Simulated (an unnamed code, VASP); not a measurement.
# Cross-check of CsI between VASP and the unnamed code

One calculation is typed for both programs; each brings its own data sets and cutoff. How far apart do they land?

Main program and level: unnamed code; plane waves, with VASP 6.6.1 beside it; band structure at HSE06.

### Step 1. The starting structure

Symmetry: Pm-3m, No. 221, cubic system. Conventional cell: a = 4.567 Å, b = 4.567 Å, c = 4.567 Å, α = 90.00°, β = 90.00°, γ = 90.00°. Nearest to Cs lie 8 I at 3.95 Å. Nearest to I lie 8 Cs at 3.95 Å. Farther neighbours and most contacts between anions are not listed.

Coordinates:

```xyz
2
Lattice="4.5667 0.0000 0.0000 0.0000 4.5667 0.0000 0.0000 0.0000 4.5667" Properties=species:S:1:pos:R:3 pbc="T T T"
Cs    0.0000    0.0000    0.0000
I     2.2833    2.2833    2.2833
```

### Step 2. VASP: band structure, HSE06

The same path points are solved in both programs, so levels can be compared one by one.

Lines of VASP's logs that name or quote its potential files are left out.

INCAR reads:

```
SYSTEM = CsI
PREC = Accurate
ENCUT = 350
EDIFF = 1E-06
NELM = 100
ISMEAR = 0
SIGMA = 0.03
LREAL = .FALSE.
ALGO = Normal
LHFCALC = .TRUE.
AEXX = 0.25
GGA = PE
HFSCREEN = 0.2
LASPH = .TRUE.
NBANDS = 20
PRECFOCK = Fast
LORBIT = 11
LWAVE = .FALSE.
LCHARG = .FALSE.
KPAR = 2
```

POSCAR reads:

```
CsI
1.0
    4.5667000000      0.0000000000      0.0000000000
    0.0000000000      4.5667000000      0.0000000000
    0.0000000000      0.0000000000      4.5667000000
Cs I
1 1
Direct
    0.0000000000      0.0000000000      0.0000000000
    0.5000000000      0.5000000000      0.5000000000
```

KPOINTS reads:

```
Automatic mesh
0
Gamma
3 3 3
0 0 0
```

KPOINTS_OPT reads:

```
Line mode
10
Line-mode
Reciprocal
  0.00000000   0.00000000   0.00000000 GAMMA
  0.00000000   0.50000000   0.00000000 X

  0.00000000   0.50000000   0.00000000 X
  0.50000000   0.50000000   0.00000000 M

  0.50000000   0.50000000   0.00000000 M
  0.00000000   0.00000000   0.00000000 GAMMA

  0.00000000   0.00000000   0.00000000 GAMMA
  0.50000000   0.50000000   0.50000000 R

  0.50000000   0.50000000   0.50000000 R
  0.00000000   0.50000000   0.00000000 X

  0.50000000   0.50000000   0.00000000 M
  0.50000000   0.50000000   0.50000000 R
```

Potentials, in the order of the species: Cs_sv and I (PBE family, release 64).

The run is started by

```bash
$ mpirun -np 4 vasp_std
```

Numbers of over 12 decimals in the logs are rounded to 6 here.

The log of the run:

```text
[banner, memory and clock lines left out]
running    4 mpi-ranks, on    1 nodes
 distrk:  each k-point on    2 cores,    2 groups
 distr:  one band on    1 cores,    2 groups

 POSCAR found type information on POSCAR CsI
 POSCAR found :  2 types and       2 ions
 LDA part: xc-table for (Slater+PW92), standard interpolation
 found WAVECAR, reading the header
 POSCAR, INCAR and KPOINTS ok, starting setup
 FFT: planning ... GRIDC
 FFT: planning ... GRID_SOFT
 FFT: planning ... GRID
 reading WAVECAR
 the WAVECAR file was read successfully
 initial charge from wavefunction
 entering main loop
       N       E                     dE             d eps       ncg     rms          rms(c)
DAV:   1    -0.629726814029E+01   -0.62973E+01   -0.78746E-01   160   0.480E+00    0.413E+00
DAV:   2    -0.630500836736E+01   -0.77402E-02   -0.17005E-02   184   0.615E-01    0.287E+00
DAV:   3    -0.630327742330E+01    0.17309E-02   -0.50661E-04   176   0.130E-01    0.172E+00
DAV:   4    -0.630269220441E+01    0.58522E-03   -0.26856E-04   196   0.859E-02    0.103E+00
DAV:   5    -0.630252880517E+01    0.16340E-03   -0.92740E-05   196   0.516E-02    0.614E-01
DAV:   6    -0.630248646431E+01    0.42341E-04   -0.26836E-05   196   0.297E-02    0.363E-01
DAV:   7    -0.630247678726E+01    0.96771E-05   -0.10933E-05   188   0.191E-02    0.211E-01
DAV:   8    -0.630247754726E+01   -0.76000E-06   -0.45895E-06   196   0.124E-02
   1 F= -.63024775E+01 E0= -.63024775E+01  d E =-.207146E-31
 Start KPOINTS_OPT (optional k-point list driver)
k-point batch [1-4\60]
       N       E                     dE             ncg
DAV:   1    -0.105149850412E+03   -0.17930E+03      160
DAV:   2    -0.409544368878E+03   -0.30439E+03      176
DAV:   3    -0.445153153048E+03   -0.35609E+02      212
DAV:   4    -0.445880421396E+03   -0.72727E+00      248
DAV:   5    -0.445886487519E+03   -0.60661E-02      224
DAV:   6    -0.445886577730E+03   -0.90211E-04      244
DAV:   7    -0.445886578364E+03   -0.63403E-06      196
[...]
k-point batch [57-60\60]
       N       E                     dE             ncg
DAV:   1    -0.222712926886E+03   -0.19540E+04      160
DAV:   2    -0.455797693247E+03   -0.23308E+03      228
DAV:   3    -0.476160729651E+03   -0.20363E+02      188
DAV:   4    -0.476565674539E+03   -0.40494E+00      248
DAV:   5    -0.476568135341E+03   -0.24608E-02      208
DAV:   6    -0.476568145400E+03   -0.10059E-04      248
DAV:   7    -0.476568145450E+03   -0.50165E-07      192
```

Parts of OUTCAR (step 2):

```text
ion  position               nearest neighbor table
   1  0.000  0.000  0.000-
   2  0.500  0.500  0.500-

  LATTYP: Found a simple cubic cell.
 ALAT       =     4.5667000000

 Subroutine GETGRP returns: Found 48 space group operations
 (whereof 48 operations were pure point group operations)

The static configuration has the point symmetry O_h .

 Found      4 irreducible k-points:

   k-points           NKPTS =      4   k-points in BZ     NKDIM =     27   number of bands    NBANDS=     20

   dimension x,y,z NGX =    28 NGY =   28 NGZ =   28
   dimension x,y,z NGXF=    56 NGYF=   56 NGZF=   56

   ENCUT  =  350.0 eV  25.72 Ry    5.07 a.u.   6.97  6.97  6.97*2*pi/ulx,y,z

   NELECT =      16.0000    total number of electrons

 k-points in reciprocal lattice and weights: Automatic mesh
   0.00000000  0.00000000  0.00000000       0.037
   0.33333333  0.00000000  0.00000000       0.222
   0.33333333  0.33333333  0.00000000       0.444
   0.33333333  0.33333333  0.33333333       0.296

  exchange ACFDT corr.  =         0.00000000  see jH, gK, PRB 81, 115126

 average (electrostatic) potential at core
       1 -44.4173       2 -89.4186

 E-fermi :   0.2536

 k-point     1 :       0.0000    0.0000    0.0000
  band No.  band energies     occupation
    ...
      4      -7.4449      2.00000
      5      -7.4449      2.00000
      6       0.0085      2.00000
      7       0.0085      2.00000
      8       0.0085      2.00000
      9       4.9963      0.00000
     10       5.2733      0.00000
     11       5.2733      0.00000
     12       9.0975      0.00000
     13       9.0975      0.00000
    ...

 k-point     2 :       0.3333    0.0000    0.0000
  band No.  band energies     occupation
    ...
      4      -7.3921      2.00000
      5      -7.3921      2.00000
      6      -1.2236      2.00000
      7      -0.1060      2.00000
      8      -0.1060      2.00000
      9       5.9444      0.00000
     10       6.7672      0.00000
     11       7.2966      0.00000
     12       8.7522      0.00000
     13       9.0395      0.00000
    ...

 k-point     3 :       0.3333    0.3333    0.0000
  band No.  band energies     occupation
    ...
      4      -7.6128      2.00000
      5      -7.3561      2.00000
      6      -0.9593      2.00000
      7      -0.6660      2.00000
      8       0.0015      2.00000
      9       5.9211      0.00000
     10       6.4874      0.00000
     11       7.6285      0.00000
     12       8.3036      0.00000
     13       8.4946      0.00000
    ...

  energy-cutoff  :      350.00
  volume of cell :       95.24
      direct lattice vectors                 reciprocal lattice vectors
     4.566700000  0.000000000  0.000000000     0.218976504  0.000000000  0.000000000
     0.000000000  4.566700000  0.000000000     0.000000000  0.218976504  0.000000000
     0.000000000  0.000000000  4.566700000     0.000000000  0.000000000  0.218976504

 POSITION                                       TOTAL-FORCE (eV/Angst)
 -----------------------------------------------------------------------------------
      0.00000      0.00000      0.00000         0.000000      0.000000      0.000000
      2.28335      2.28335      2.28335         0.000000      0.000000      0.000000
 -----------------------------------------------------------------------------------
    total drift:                               -0.000012     -0.000009      0.000009

  FREE ENERGIE OF THE ION-ELECTRON SYSTEM (eV)
  ---------------------------------------------------
  free  energy   TOTEN  =        -6.3024775473 eV

  energy  without entropy=       -6.3024775473  energy(sigma->0) =       -6.30247755

 total charge
# of ion       s       p       d       tot
------------------------------------------
    1        2.148   4.740   0.025   6.913
    2        1.493   2.929   0.002   4.424
--------------------------------------------------
tot          3.641   7.670   0.026  11.337

[... 1 further part left out ...]
```

The k-mesh is coarse for exact exchange; levels may shift by about 0.1 eV on a finer one.

### Step 3. The unnamed code: band structure, HSE06

The unnamed code runs on its default PAW (the set named soft_2) files.

The same cell, functional, mesh and smearing now go to the unnamed code, which takes its cutoff from its data sets.

input.yaml reads:

```yaml
crystal:
  lattice:
    - [4.5667, 0.0, 0.0]
    - [0.0, 4.5667, 0.0]
    - [0.0, 0.0, 4.5667]
  atoms:
    - { symbol: Cs, position: [0.0, 0.0, 0.0] }
    - { symbol: I, position: [0.5, 0.5, 0.5] }
hamiltonian:
  xc: { exchange: pbe, correlation: pbe, exx: { coeff: 0.25, omega: 0.2 } }
  pseudopotentials: { kind: paw }
kpoints:
  mp_grid: { grid: [3, 3, 3] }
  band_path:
    path:
      - [0.0, 0.0, 0.0]
      - [0.0, 0.27778, 0.0]
      - [0.0, 0.5, 0.0]
      - [0.33333, 0.5, 0.0]
      - [0.5, 0.5, 0.0]
      - [0.44444, 0.44444, 0.0]
      - [0.16667, 0.16667, 0.0]
      - [0.11111, 0.11111, 0.11111]
      - [0.38889, 0.38889, 0.38889]
      - [0.38889, 0.5, 0.38889]
      - [0.05556, 0.5, 0.05556]
      - [0.5, 0.5, 0.16667]
      - [0.5, 0.5, 0.5]
    npoints: 1
scf:
  occupations: { method: gaussian, width: 0.03 }
  n_extra_bands: 7
output:
  forces: true
  stress: true
  eigenvalues: true
```

The run is started by

```bash
$ dft run input.yaml --threads 4 --pin off --max-ram 9216MiB --backend cpu --events-out ev --progress --plain --runs-dir out
```

The log of the run:

```text
Warning: output.stress: scf.convergence.dr2_threshold = 1e-7 eV (the SCF's general default) is looser than the 2e-10 eV advised for a printed stress (1e-10 eV for each atom of the cell: 2). What an SCF threshold leaves in a stress goes as its square root, and in the free energy as the threshold itself, and one threshold admits the most on a small cell: [figures from the program's tests cut] Set scf.convergence.dr2_threshold to 2e-10 eV or tighter. The threshold is an SCF's pass mark: one that does not reach it within its budget of iterations ends unconverged, or closes short of it on a stop that the run arms, and scf.convergence.dr2_threshold's page says what that costs each kind of run
Warning: output.stress: scf.exx.energy_threshold = 1e-6 eV is looser than the 2e-8 eV advised for a stress under a hybrid functional (1e-8 eV for each atom of the cell: 2). Every SCF of the exchange loop can meet its threshold on dr2 while the loop round them stops early: no threshold on dr2 bounds what that leaves in the stress. Set scf.exx.energy_threshold to 2e-8 eV or tighter. The threshold is the loop's pass mark: a loop that does not reach it within its budget of cycles ends unconverged, and scf.exx.energy_threshold's page has the law
scf.n_extra_bands = 7 over 13 filled bands (N_el = 26.0): the run solves 20 bands
Engine: dft, aarch64-unknown-linux-gnu
Pseudopotentials: kind: paw
Pseudopotential: Cs, paw, valence charge 9, recommended cutoff 420 eV (normal), Cs.paw
Pseudopotential: I, paw, valence charge 17, recommended cutoff 420 eV (normal), I.paw
Functional definition: unnamed
  parameter a_1 = 0.25
  parameter omega_1 = 0.2/angstrom
  exchange = pbe_x + (-a_1)*pbe_x_sr(omega_1) + a_1*exact_x_sr(omega_1)
  correlation = pbe_c
Crystal: 2 atoms, lattice volume = 95.237 Å³
Basis set: ecut = 420 eV, 1863 PW (Γ), exchange–correlation on 64×64×64 points (8 copies of the dense FFT grid, shifted against one another)
Bands: 20, of which v1, the nominal top of the filled ones, is band 13 counted from 1 (12 counted from 0)
Symmetry: 48 space group operations
Space group: Pm-3m (ITA 221), of the structure as read, at distance tolerance 4.6e-5 Å
k-points: 4 of 27
Non-local potential: Cs, projectors of the file, l = 0: 3, l = 1: 2, l = 2: 2, l = 3: 2
Non-local potential: I, projectors of the file, l = 0: 2, l = 1: 2, l = 2: 2, l = 3: 2
PAW form: soft (Blöchl's): semilocal exchange-correlation on the pseudo side does not see the compensation charge
PAW frozen core: Cs, regenerated for the run's functional, and the local potential with it (the file was generated under x = pbe(κ = 0.804, μ = 0.219515), c = pbe(β = 0.066725))
PAW frozen core: I, regenerated for the run's functional, and the local potential with it (the file was generated under x = pbe(κ = 0.804, μ = 0.219515), c = pbe(β = 0.066725))
PAW one-centre angular grid: Cs, 194 points (default); XC on 96 Gauss nodes
PAW one-centre angular grid: I, 590 points (default); XC on 96 Gauss nodes
Initial density: superposition of atomic densities (neutral atoms: chi_scale 0, normalization atom), corrected by the library's trained network
Initial wavefunctions: pseudopotential atomic-orbital guess
Functional: x = pbe(κ = 0.804, μ = 0.219515), c = pbe(β = 0.066725), warm-up for x = pbe(κ = 0.804, μ = 0.219515) + 0.25 (exact − pbe) at short range (hse, ω = 0.2 Å⁻¹), c = pbe(β = 0.066725)
SCF iter   1: F=—  HF=-13186.719409 eV  |F-HF|=—  |Δ(HF+E_count)|=         —  Δρ=4.11e-4  dr2=1.47e-4  ethr=1.77e-3  ⟨swp⟩=2.0  Hψ=597  notcnv=0
preconditioner: auto → none  [insulator: Δε(μ)=3.986 eV  Ē_g=11.823 eV  σ=0.030 eV  W_gap=1.00  n_scr=18 (ndim 8)  ℏωp=14.2 eV  f_vac=0.025  D(μ)=0.00/eV (n_scr^D=0)]
SCF iter   2: F=-13186.719910 eV  HF=-13186.719775 eV  |F-HF|=1.35e-4  |Δ(HF+E_count)|=   3.66e-4  Δρ=1.79e-4  dr2=1.51e-5  ethr=5.67e-7  ⟨swp⟩=5.2  Hψ=273  notcnv=0
SCF 1 stopped early in 2 iterations: F = -13186.719910 eV  dr2 = 1.51e-5
  greatest PAW one-centre occupation: 0.999 electrons in one spin orbital (limit 2), on the I atom at site 1 (counted from 0), in its partial waves of l = 2
Initial density: handed on by an earlier stage of this run
Initial wavefunctions: those handed on with the density
Functional: x = pbe(κ = 0.804, μ = 0.219515) + 0.25 (exact − pbe) at short range (hse, ω = 0.2 Å⁻¹), c = pbe(β = 0.066725)
Exchange kernel: α = 0.2500, screened, ω = 0.2000 Å⁻¹, Wigner–Seitz truncation, v(0) = 1085.4746 eV·Å³, q-mesh 3×3×3, nearest image of the exchange supercell L = 13.70 Å, pair-density grid 20×20×20, without the augmentation charges, whose exchange is taken in its separable form by FFT convolution over the k-point mesh (sized by the pseudopotential files, 30×30×30 at the most), smooth part of the exact exchange by density-matrix convolution
Frozen-core exchange: fock
SCF iter   1: F=—  HF=-13196.543326 eV  |F-HF|=—  |Δ(HF+E_count)|=         —  Δρ=1.39e-3  dr2=2.79e-3  ethr=5.80e-7  ⟨swp⟩=9.8  Hψ=458  notcnv=0
preconditioner: auto → none  [insulator: Δε(μ)=5.012 eV  Ē_g=13.292 eV  σ=0.030 eV  W_gap=1.00  n_scr=18 (ndim 8)  ℏωp=14.2 eV  f_vac=0.023  D(μ)=0.00/eV (n_scr^D=0)]
SCF iter   2: F=—  HF=-13196.542723 eV  |F-HF|=—  |Δ(HF+E_count)|=   6.03e-4  Δρ=6.22e-4  dr2=4.55e-4  ethr=5.80e-7  ⟨swp⟩=4.0  Hψ=217  notcnv=0
SCF iter   3: F=—  HF=-13196.544818 eV  |F-HF|=—  |Δ(HF+E_count)|=   2.10e-3  Δρ=2.96e-4  dr2=7.11e-5  ethr=5.80e-7  ⟨swp⟩=4.0  Hψ=207  notcnv=0
iter 4 solved again at ethr=1.87e-8 eV; its pass at ethr=2.53e-7 eV (dr2=4.85e-6 eV) is discarded
SCF iter   4: F=—  HF=-13196.544832 eV  |F-HF|=—  |Δ(HF+E_count)|=   1.36e-5  Δρ=9.65e-5  dr2=6.35e-6  ethr=1.87e-8  ⟨swp⟩=3.2  Hψ=290  notcnv=0
SCF iter   5: F=-13196.544851 eV  HF=-13196.544851 eV  |F-HF|=2.86e-7  |Δ(HF+E_count)|=   1.93e-5  Δρ=2.21e-5  dr2=3.01e-7  ethr=1.85e-8  ⟨swp⟩=4.0  Hψ=167  notcnv=0
SCF 2 stopped early in 5 iterations: F = -13196.544851 eV  dr2 = 3.01e-7
hybrid outer 1: dexx = +2.282e-3 eV, tail = 6.65e-6 eV
Exchange kernel: α = 0.2500, screened, ω = 0.2000 Å⁻¹, Wigner–Seitz truncation, v(0) = 1085.4746 eV·Å³, q-mesh 3×3×3, nearest image of the exchange supercell L = 13.70 Å, pair-density grid 20×20×20, without the augmentation charges, whose exchange is taken in its separable form by FFT convolution over the k-point mesh (sized by the pseudopotential files, 30×30×30 at the most), smooth part of the exact exchange by density-matrix convolution
Frozen-core exchange: fock
SCF iter   1: F=—  HF=-13196.544869 eV  |F-HF|=—  |Δ(HF+E_count)|=         —  Δρ=1.89e-5  dr2=4.20e-7  ethr=1.28e-7  ⟨swp⟩=5.2  Hψ=226  notcnv=0
preconditioner: auto → none  [insulator: Δε(μ)=5.005 eV  Ē_g=13.291 eV  σ=0.030 eV  W_gap=1.00  n_scr=18 (ndim 8)  ℏωp=14.2 eV  f_vac=0.027  D(μ)=0.00/eV (n_scr^D=0)]
SCF iter   2: F=—  HF=-13196.544869 eV  |F-HF|=—  |Δ(HF+E_count)|=   9.71e-8  Δρ=8.03e-6  dr2=3.49e-8  ethr=1.45e-9  ⟨swp⟩=3.8  Hψ=171  notcnv=0
SCF iter   3: F=-13196.544869 eV  HF=-13196.544869 eV  |F-HF|=3.32e-9  |Δ(HF+E_count)|=   5.76e-8  Δρ=1.88e-6  dr2=1.97e-9  ethr=1.07e-10  ⟨swp⟩=4.5  Hψ=206  notcnv=0  defer=1
SCF 3 converged in 3 iterations: F = -13196.544869 eV  dr2 = 1.97e-9
  Residual-converged pass: ⟨swp⟩=3.0  Hψ=167  notcnv=0  max |occ|·‖R‖ = 2.4e-6 eV (tolerance 2.4e-6 eV)  dr2=1.92e-9  dr2_onsite=2.00e-9  max |Δocc| = 0.0e0
hybrid outer 2: dexx = +9.159e-8 eV, tail = 1.07e-8 eV, Δε = 2.56e-3 eV (about 1.19e-4 eV left of the loop's levels)
NSCF: frozen V_eff on 13 k-points
hybrid SCF converged: 2 outer / 8 inner (+2 warm-up), last move |dexx| = 9.16e-8 eV, tail = 1.07e-8 eV
Stability not checked: this state was not tested for a lower state beside it, because the functional holds exact exchange (a hybrid, or Hartree-Fock), whose exchange loop this test does not read (fock_operator; see scf.lower_state_search)
Free energy (F): -13196.544869 eV
Frozen-core exchange: fock
Harris-Foulkes:  -13196.544869 eV  (|F-HF|=3.32e-9)
Internal energy: -13196.544869 eV  (E = F + TS)
E sigma→0 (E₀):  -13196.544869 eV
Fermi energy:    5.700799 eV
--- Per-component energies (eV) ---
  E_band       = -482.815202
  E_kinetic    = 331.645669
  E_local      = -2447.609323  (includes V_loc(G=0)·N_el)
  E_nonlocal   = -60.304960
  E_hartree    = 1218.767215
  E_xc         = -243.404571
  E_vxc        = -205.264293  (∫ρ·V_xc dr)
  E_exx        = -66.854026  (= α·E_x^exact, valence–valence)
  E_paw        = -9886.279555  (= ΣΔE_a)
  E_vpaw       = -405.110608  (= ΣTr[D̂ρ^β])
  E_aug_tail   = 0.000006  (compensation charges beyond the density's cutoff)
  E_ewald      = -2041.990108
  E_core_change = -0.515214  (= ΣΔE_core)
  E_smearing   = -0.000000  (= −TS)
  E_closure    = -0.000001  (closes the sum)
  Σ components = -13196.544869   (vs F -13196.544869, Δ=0.00e0)
--- Forces (eV/Å), atoms counted from 1 ---
  atom   1  Cs    -0.00000000    -0.00000000     0.00000000
  atom   2  I      0.00000000    -0.00000000     0.00000000
  max |Σ_I F_I| component: 3.42e-30 eV/Å
--- Stress (GPa, compression-positive) ---
        0.621051       0.000000       0.000000
        0.000000       0.621051       0.000000
       -0.000000       0.000000       0.621051
  P = ⅓ Tr σ = 0.6211 GPa (6.211 kbar)
--- Band table (eV) ---
  k-point 0: bands = [... 9 lower, -4.2483, 3.1983, 3.1983, 3.1983, 8.2031, 8.4578, 8.4578, 12.2840, ... 3 higher]
  k-point 1: bands = [... 9 lower, -4.1950, 1.9666, 3.0860, 3.0860, 9.1232, 9.9702, 10.4748, 11.8560, ... 3 higher]
  k-point 2: bands = [... 9 lower, -4.1589, 2.2314, 2.5245, 3.1909, 9.1065, 9.6773, 10.8075, 11.4752, ... 3 higher]
  k-point 3: bands = [... 9 lower, -4.4472, 2.2429, 2.2429, 2.4300, 10.0476, 10.7474, 10.7474, 11.5706, ... 3 higher]
```

Wall time 22 s (4 threads of Arm Neoverse V1, shared host); peak memory 0.79 GiB; 81 s of CPU time.

In the SCF lines HF is the Harris–Foulkes energy and dr2 the Hartree energy of the density residual, in eV; the loop may stop once dr2 is under the threshold and the program's other checks hold. Hψ counts applications of the Hamiltonian.

### Step 4. Side by side

Known differences besides the PAW data sets themselves: exact exchange at q = 0 is treated differently, which shows on coarse meshes; VASP keeps PBE cores, the unnamed code makes them for the functional; the data sets hold 26 valence electrons in the unnamed code (default PAW (the set named soft_2) files) and 16 in VASP; the cutoff is 420 eV in the unnamed code and 350 eV in VASP; VASP takes a coarser grid for exact exchange (PRECFOCK = Fast). Total energies have different zeros and are not compared.

Both answers:

```tsv
quantity	unnamed code	VASP	difference
gap over the path points (eV)	4.912	4.891	+0.021
```

Levels at points of the path, from each program's valence-band top (eV; 4 filled, then empty):

```tsv
k (reciprocal lattice)	unnamed code	VASP
0.000 0.000 0.000	-7.54 -0.09 -0.09 -0.09 4.91 5.17 5.17	-7.55 -0.10 -0.10 -0.10 4.89 5.17 5.17
0.000 0.278 0.000	-7.50 -1.10 -0.18 -0.18 5.64 6.25 6.73	-7.51 -1.10 -0.19 -0.19 5.65 6.23 6.73
0.000 0.500 0.000	-7.47 -1.64 -0.24 -0.24 6.27 7.56 7.77	-7.48 -1.65 -0.25 -0.25 6.28 7.54 7.85
0.333 0.500 0.000	-7.44 -1.11 -0.78 -0.07 5.61 6.26 7.52	-7.45 -1.11 -0.78 -0.07 5.61 6.25 7.52
0.500 0.500 0.000	-7.43 -0.92 -0.92 0.00 5.24 5.97 7.20	-7.44 -0.93 -0.93 0.00 5.24 5.97 7.20
0.444 0.444 0.000	-7.43 -0.95 -0.91 -0.01 5.32 6.04 7.24	-7.44 -0.96 -0.91 -0.02 5.32 6.03 7.24
0.167 0.167 0.000	-7.51 -0.69 -0.37 -0.14 5.67 5.92 6.13	-7.52 -0.70 -0.37 -0.15 5.67 5.90 6.13
0.111 0.111 0.111	-7.49 -0.47 -0.25 -0.25 5.67 5.68 5.68	-7.50 -0.48 -0.25 -0.25 5.66 5.68 5.68
0.389 0.389 0.389	-7.78 -1.23 -1.23 -1.07 7.06 7.74 7.74	-7.79 -1.23 -1.23 -1.07 7.06 7.74 7.74
0.389 0.500 0.389	-7.76 -1.29 -1.27 -1.14 7.31 7.68 7.86	-7.77 -1.30 -1.28 -1.15 7.32 7.68 7.86
```

Among the levels compared (up to four filled and three empty ones at each point), filled levels agree within 12 meV and empty ones within 80 meV.

### Step 5. Outcome

```yaml
difference_in_gap_over_the_path_points_band_structure_hse06: 0.021 eV
```

**Reading.** The difference in gap over the path points is 0.021 eV (band structure, HSE06), within the 0.08 eV picked in this series as the mark of a large difference. Differences of this kind measure data sets and numerical settings, not the functional's error against experiment.

[Lines on the potential files, build, host, timing and source positions are cut from VASP's logs without a mark.]

[Logs are printed without paths, hosts, clocks, repeated set-up lines and the standing remarks that a program may print on its own settings, such as how far it seeks lower states.]

[Hosts, paths, dates, database ids (printed as entryN), source tags and the programs' standing remarks are cut or masked in the printed files.]
